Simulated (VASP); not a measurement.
# Ca4Mg3H14 (P-62m) in VASP: electric field gradients with r2SCAN

Aim: the electric field gradients of Ca4Mg3H14 with r2SCAN.

Program: VASP 6.6.1. These are calculated values, not measurements. Logs are shortened: lines on timing, memory, paths and dates and some standing lists are left out, and cuts for length are marked.

## Step 1: The cell of the first run

The structure is hexagonal, space group P-62m (No. 189). Conventional cell: a = 6.240 Å, b = 6.240 Å, c = 6.860 Å, α = 90.00°, β = 90.00°, γ = 120.00°. Ca (site symmetry 3m) has 9 H at 2.30 to 2.43 Å within 3.0 Å. Within 3.1 Å of Ca (site symmetry -6) lie 9 H at 2.33 to 2.47 Å. Within 2.5 Å of Mg (site symmetry m2m) lie 7 H at 1.83 to 2.41 Å. H (site symmetry m) has 1 Mg at 1.93 Å and 3 Ca at 2.43 to 2.47 Å and 7 H at 2.64 to 2.84 Å within 2.9 Å. Within 3.0 Å of H (site symmetry m2m) lie 4 Ca at 2.30 to 2.33 Å and 8 H at 2.64 to 2.84 Å. H (site symmetry m2m) has 3 Mg at 2.02 to 2.41 Å and 2 Ca at 2.31 Å and 4 H at 2.47 to 2.48 Å within 2.7 Å. H (site symmetry -6) has 3 Mg at 1.83 Å and 3 H at 2.47 Å within 2.5 Å.

## Step 2: Electric field gradients, r2SCAN

Contents of POSCAR:

```
Ca4Mg3H14
1.0
    6.2395134533      0.0000000000      0.0000000000
   -3.1197567266      5.4035771578      0.0000000000
    0.0000000000      0.0000000000      6.8602750000
Ca Mg H
4 3 14
Direct
    0.0000000000      0.0000000000      0.7350530000
    0.0000000000      0.0000000000      0.2649470000
    0.6666666667      0.3333333333      0.5000000000
    0.3333333333      0.6666666667      0.5000000000
    0.4463320000      0.4463320000      0.0000000000
    0.5536680000      0.0000000000      0.0000000000
    0.0000000000      0.5536680000      0.0000000000
    0.3887220000      0.3887220000      0.7236580000
    0.6112780000      0.0000000000      0.7236580000
    0.0000000000      0.6112780000      0.7236580000
    0.3887220000      0.3887220000      0.2763420000
    0.6112780000      0.0000000000      0.2763420000
    0.0000000000      0.6112780000      0.2763420000
    0.7372370000      0.7372370000      0.5000000000
    0.2627630000      0.0000000000      0.5000000000
    0.0000000000      0.2627630000      0.5000000000
    0.7706590000      0.7706590000      0.0000000000
    0.2293410000      0.0000000000      0.0000000000
    0.0000000000      0.2293410000      0.0000000000
    0.6666666667      0.3333333333      0.0000000000
    0.3333333333      0.6666666667      0.0000000000
```

Contents of INCAR.step1:

```
SYSTEM = Ca4Mg3H14
  ALGO = Normal
  EDIFF = 1E-4
  ENCUT = 520
  GGA = PE
  ISMEAR = -1
  LASPH = .True.
  LCHARG = .False.
  LREAL = Auto
  LWAVE = .True.
  NBANDS = 46
  NELM = 100
  PREC = Accurate
  SIGMA = 0.02
```

Contents of INCAR.step2:

```
SYSTEM = Ca4Mg3H14
  ALGO = Normal
  EDIFF = 1E-8
  ENCUT = 520
  ISIF = 2
  ISMEAR = -1
  ISTART = 1
  LASPH = .True.
  LCHARG = .False.
  LEFG = .True.
  LMIXTAU = .True.
  LREAL = Auto
  LWAVE = .False.
  METAGGA = R2SCAN
  NBANDS = 46
  NELM = 100
  PREC = Accurate
  SIGMA = 0.02
```

Contents of KPOINTS:

```
k-points
0
Gamma
  5 5 4
  0 0 0
```

Potentials or basis: VASP PAW PBE potentials, release 64 (Ca_sv, Mg, H).

Started as:

```
$ cat potpaw_PBE.64/Ca_sv/POTCAR potpaw_PBE.64/Mg/POTCAR potpaw_PBE.64/H/POTCAR > POTCAR
$ cp INCAR.step1 INCAR
$ mpirun -np 1 vasp_std > vasp.out
$ cp INCAR.step2 INCAR
$ mpirun -np 1 vasp_std > vasp.out
```

OUTCAR:

```text
SYSTEM = Ca4Mg3H14
   EDIFF = 1E-8
   ENCUT = 520
   ISIF = 2
   ISMEAR = -1
   ISTART = 1
   LASPH = .True.
   LREAL = Auto
   METAGGA = R2SCAN
   NELM = 100
   PREC = Accurate

 ion  position               nearest neighbor table
   1  0.000  0.000  0.735-   7 3.33   6 3.33   5 3.33
   2  0.000  0.000  0.265-   7 3.33   6 3.33   5 3.33
   3  0.667  0.333  0.500-
   4  0.333  0.667  0.500-
   5  0.446  0.446  0.000-  21 1.83  20 1.83   8 1.93  11 1.93  17 2.02   6 3.17   6 3.17   7 3.17
                             7 3.17   2 3.33   1 3.33
   6  0.554  0.000  0.000-  20 1.83  21 1.83   9 1.93  12 1.93  18 2.02   5 3.17   5 3.17   7 3.17
                             7 3.17   1 3.33   2 3.33
   7  0.000  0.554  0.000-  21 1.83  20 1.83  10 1.93  13 1.93  19 2.02   5 3.17   6 3.17   5 3.17
                             6 3.17   1 3.33   2 3.33
   8  0.389  0.389  0.724-   5 1.93
   9  0.611  0.000  0.724-   6 1.93
  10  0.000  0.611  0.724-   7 1.93
  11  0.389  0.389  0.276-   5 1.93
  12  0.611  0.000  0.276-   6 1.93
  13  0.000  0.611  0.276-   7 1.93
  14  0.737  0.737  0.500-
  15  0.263  0.000  0.500-
  16  0.000  0.263  0.500-
  17  0.771  0.771  0.000-   5 2.02
  18  0.229  0.000  0.000-   6 2.02
  19  0.000  0.229  0.000-   7 2.02
  20  0.667  0.333  0.000-   6 1.83   7 1.83   5 1.83
  21  0.333  0.667  0.000-   7 1.83   6 1.83   5 1.83

  LATTYP: Found a hexagonal cell.
 ALAT       =     6.2395134533
 C/A-ratio  =     1.0994887745

  Lattice vectors:

 A1 = (   6.2395134533,   0.0000000000,   0.0000000000)
 A2 = (  -3.1197567266,   5.4035771578,   0.0000000000)
 A3 = (   0.0000000000,   0.0000000000,   6.8602750000)

Analysis of symmetry for initial positions (statically):
=====================================================================
 Subroutine PRICEL returns:
 Original cell was already a primitive cell.

 Routine SETGRP: Setting up the symmetry group for a
 hexagonal supercell.

 Subroutine GETGRP returns: Found 12 space group operations
 (whereof 12 operations were pure point group operations)
 out of a pool of 24 trial point group operations.

The static configuration has the point symmetry D_3h.

Analysis of symmetry for dynamics (positions and initial velocities):
=====================================================================
 Subroutine PRICEL returns:
 Original cell was already a primitive cell.

 Routine SETGRP: Setting up the symmetry group for a
 hexagonal supercell.

 Subroutine GETGRP returns: Found 12 space group operations
 (whereof 12 operations were pure point group operations)
 out of a pool of 24 trial point group operations.

The dynamic configuration has the point symmetry D_3h.

 Subroutine INISYM returns: Found 12 space group operations
 (whereof 12 operations are pure point group operations),
 and found     1 'primitive' translations

----------------------------------------------------------------------------------------

                                     Primitive cell

  volume of cell :     231.2989

  direct lattice vectors                    reciprocal lattice vectors
     6.239513453  0.000000000  0.000000000     0.160268907  0.092531296  0.000000000
    -3.119756727  5.403577158  0.000000000     0.000000000  0.185062593  0.000000000
     0.000000000  0.000000000  6.860275000     0.000000000  0.000000000  0.145766751

  length of vectors
     6.239513453  6.239513453  6.860275000     0.185062593  0.185062593  0.145766751

  position of ions in fractional coordinates (direct lattice)
     0.000000000  0.000000000  0.735053000
     0.000000000  0.000000000  0.264947000
     0.666666667  0.333333333  0.500000000
[... 104 lines left out ...]
   EDIFF  = 0.1E-07   stopping-criterion for ELM
   LREAL  =      T    real-space projection
   EDIFFG = 0.1E-06   stopping-criterion for IOM
   NSW    =      0    number of steps for IOM
   IBRION =     -1    ionic relax: 0-MD 1-quasi-New 2-CG
   NFREE  =      0    steps in history (QN), initial steepest desc. (CG)
   ISIF   =      2    stress and relaxation
   ISYM   =      2    0-nonsym 1-usesym 2-fastsym
   POTIM  = 0.5000    time-step for ionic-motion
   TEBEG  =    0.0;   TEEND  =   0.0 temperature during run
   PSTRESS=    0.0 pullay stress
   NELECT =      60.0000    total number of electrons
   NUPDOWN=      -1.0000    fix difference up-down
   EMIN   =  10.00;   EMAX   =-10.00  energy-range for DOS
   EFERMI =   0.00;   METHOD = LEGACY
   ISMEAR =    -1;   SIGMA  =   0.02  broadening in eV -4-tet -1-fermi 0-gaus
   EFERMI_NEDOS =   21; number of points for ismear=-14 and -15
   IALGO  =     38    algorithm
   IMIX   =      4    mixing-type and parameters
     AMIX     =   0.40;   BMIX     =  1.00
     AMIX_MAG =   1.60;   BMIX_MAG =  1.00
  volume/ion in A,a.u.               =      11.01        74.33
  Fermi-wavevector in a.u.,A,eV,Ry     =   1.044081  1.973026 14.831771  1.090104
  Thomas-Fermi vector in A             =   2.178818
   LORBIT       =      0    0 simple, 1 ext, 2 COOP (PROOUT), +10 PAW based schemes
   METAGGA = R2SCAN    functional components
   LHFCALC =     F    Hartree Fock is set to
   AEXX    =    0.0000 exact exchange contribution
   IVDW    =     0    specifies the selected vdW correction
   LEPSILON=     F    determine dielectric tensor
   LRPA    =     F    only Hartree local field effects (RPA)
 non-spin polarized calculation
  energy-cutoff  :      520.00
  volume of cell :      231.30
 maximum number of plane-waves:      6247
 NGX is ok and might be reduce to    48
   NGX = 23   NGY = 23   NGZ = 25

 number of electron      60.0000004 magnetization

 Free energy of the ion-electron system (eV)
  ---------------------------------------------------
  ext. energy  EPLUGINS =         0.00000000
  ---------------------------------------------------
  free energy    TOTEN  =       -99.36591364 eV

  energy without entropy =      -99.36591364  energy(sigma->0) =      -99.36591364

 E-fermi :   1.0906     XC(G=0):  -9.2289

 val. band max:        0.5835867410   @ k =   0.0000   0.0000   0.0000
 cond. band min:       4.1945290486   @ k =   0.4000   0.2000   0.5000
 fundamental gap:      3.6109423076
 Fermi energy:         1.0905894618

 k-point     1 :       0.0000    0.0000    0.0000
  band No.  band energies     occupation
      1     -40.4173      2.00000
      2     -40.3965      2.00000
      3     -39.9826      2.00000
      4     -39.9501      2.00000
      5     -20.6114      2.00000
      6     -20.5795      2.00000
[... 664 lines left out ...]
     41       7.1270      0.00000
     42       7.1682      0.00000
 [bands above 42 left out]

------------------------ aborting loop because EDIFF is reached ----------------------------------------

  FORCE on cell =-STRESS in cart. coord.  units (eV):
  Direction    XX          YY          ZZ          XY          YZ          ZX
  --------------------------------------------------------------------------------------
  -------------------------------------------------------------------------------------
  Total       -0.7960635     -0.7960635     -0.8591776     -0.0000000     -0.0000000     -0.0000000
  in kB       -5.5142279     -5.5142279     -5.9514109     -0.0000000     -0.0000000     -0.0000000
  external PRESSURE =      -5.6599556 kB  Pullay stress =       0.0000000 kB

 VOLUME and BASIS-vectors are now :
 -----------------------------------------------------------------------------
  energy-cutoff  :      520.00
  volume of cell :      231.30
      direct lattice vectors                 reciprocal lattice vectors
     6.239513453  0.000000000  0.000000000     0.160268907  0.092531296  0.000000000
    -3.119756727  5.403577158  0.000000000     0.000000000  0.185062593  0.000000000
     0.000000000  0.000000000  6.860275000     0.000000000  0.000000000  0.145766751

 POSITION                                       TOTAL-FORCE (eV/Angst)
 -----------------------------------------------------------------------------------
      0.00000      0.00000      5.04267        -0.000000      0.000000     -0.124171
      0.00000      0.00000      1.81761        -0.000000      0.000000      0.124171
      3.11976      1.80119      3.43014         0.000000      0.000000     -0.000000
     -0.00000      3.60238      3.43014        -0.000000      0.000000     -0.000000
      1.39245      2.41179      0.00000        -0.011299     -0.019570     -0.000000
      3.45462      0.00000      0.00000         0.022597      0.000000     -0.000000
[... 13 lines left out ...]
      3.11976      1.80119      0.00000        -0.000000      0.000000     -0.000000
     -0.00000      3.60238      0.00000         0.000000      0.000000     -0.000000
 -----------------------------------------------------------------------------------
    total drift:                                0.000003      0.000005      0.000000

  FREE ENERGIE OF THE ION-ELECTRON SYSTEM (eV)
  ---------------------------------------------------
  free  energy   TOTEN  =       -99.3659136357 eV

  energy  without entropy=      -99.3659136357  energy(sigma->0) =      -99.36591364

 Electric field gradients (V/A^2)
---------------------------------------------------------------------
 ion       V_xx      V_yy      V_zz      V_xy      V_xz      V_yz
---------------------------------------------------------------------
   1       6.760     6.761   -13.520     0.001    -0.000    -0.000
   2       6.760     6.761   -13.520     0.001     0.000     0.000
   3     -12.377   -12.376    24.753     0.000     0.000    -0.000
   4     -12.377   -12.376    24.753     0.000     0.000     0.000
   5      -3.919     9.651    -5.732    11.752     0.000    -0.000
   6      16.437   -10.705    -5.732     0.000     0.000    -0.000
[... 13 lines left out ...]
  20       3.617     3.617    -7.234     0.000    -0.000     0.000
  21       3.617     3.617    -7.234     0.000    -0.000     0.000
---------------------------------------------------------------------

 Electric field gradients after diagonalization (V/A^2)
 (convention: |V_zz| > |V_xx| > |V_yy|)
----------------------------------------------------------------------
 ion       V_xx      V_yy      V_zz     asymmetry (V_yy - V_xx)/ V_zz
----------------------------------------------------------------------
   1       6.761     6.760   -13.520       0.000
   2       6.761     6.760   -13.520       0.000
   3     -12.377   -12.376    24.753       0.000
   4     -12.377   -12.376    24.753       0.000
   5     -10.704    -5.732    16.437       0.303
   6     -10.705    -5.732    16.437       0.303
[... 13 lines left out ...]
  20       3.617     3.617    -7.234       0.000
  21       3.617     3.617    -7.234       0.000
----------------------------------------------------------------------

           NMR quadrupolar parameters

 Cq : quadrupolar parameter    Cq=e*Q*V_zz/h
 eta: asymmetry parameters     (V_yy - V_xx)/ V_zz
 Q  : nuclear electric quadrupole moment in mb (millibarn)
----------------------------------------------------------------------
 ion       Cq(MHz)       eta       Q (mb)
----------------------------------------------------------------------
   1      -0.033       0.000       1.000
   2      -0.033       0.000       1.000
   3       0.060       0.000       1.000
   4       0.060       0.000       1.000
   5       0.040       0.303       1.000
   6       0.040       0.303       1.000
[... 13 lines left out ...]
  20      -0.017       0.000       1.000
  21      -0.017       0.000       1.000
----------------------------------------------------------------------
```

Wall time 10 min (1 thread of Intel Xeon 6975P-C (Granite Rapids), shared host); peak memory 0.42 GiB.

What came out:

```
Free energy                             : -99.3659 eV
Pressure                                : -0.6 GPa
Largest force                           : 0.124 eV/Å
Band gap on the k mesh                  : 3.61 eV (least direct gap 3.73 eV)
Largest electric field gradient by atom : Ca -13.5, +24.8 (each value once); Mg +16.4; H +3.0, +1.3, +2.1, -7.2 (each value once) V/Å²
```

Forces in eV/Å, atoms in the order of the input:
```
Ca   0.000  0.000 -0.124
Ca   0.000  0.000  0.124
Ca   0.000  0.000  0.000
Ca   0.000  0.000  0.000
Mg  -0.011 -0.020  0.000
Mg   0.023  0.000  0.000
Mg  -0.011  0.020  0.000
H    0.002  0.004  0.083
H   -0.005  0.000  0.083
H    0.002 -0.004  0.083
H    0.002  0.004 -0.083
H   -0.005  0.000 -0.083
H    0.002 -0.004 -0.083
H    0.004  0.007  0.000
H   -0.008  0.000  0.000
H    0.004 -0.007  0.000
H   -0.034 -0.059  0.000
H    0.068  0.000  0.000
H   -0.034  0.059  0.000
H    0.000  0.000  0.000
H    0.000  0.000  0.000
```

Electric field gradients, principal values (V/Å²):
```
atom    least   middle  greatest (by size)
1 Ca    6.760    6.761             -13.520
2 Ca    6.760    6.761             -13.520
3 Ca  -12.376  -12.377              24.753
4 Ca  -12.376  -12.377              24.753
5 Mg   -5.732  -10.704              16.437
6 Mg   -5.732  -10.705              16.437
7 Mg   -5.732  -10.705              16.437
 8 H   -1.377   -1.585               2.962
 9 H   -1.378   -1.584               2.962
10 H   -1.378   -1.584               2.962
11 H   -1.377   -1.585               2.962
12 H   -1.378   -1.584               2.962
13 H   -1.378   -1.584               2.962
14 H   -0.607   -0.728               1.335
15 H   -0.607   -0.728               1.334
16 H   -0.607   -0.728               1.334
17 H   -0.326   -1.816               2.142
18 H   -0.326   -1.815               2.142
19 H   -0.326   -1.815               2.142
20 H    3.617    3.617              -7.234
21 H    3.617    3.617              -7.234
```

Caveat: without QUAD_EFG the Cq values of the log hold for a quadrupole moment of 1 mb, not for the nuclei; the PAW data sets were made with another functional, which shifts forces and pressure a little; an odd mesh through Γ misses points on the zone boundary, where band edges can lie.
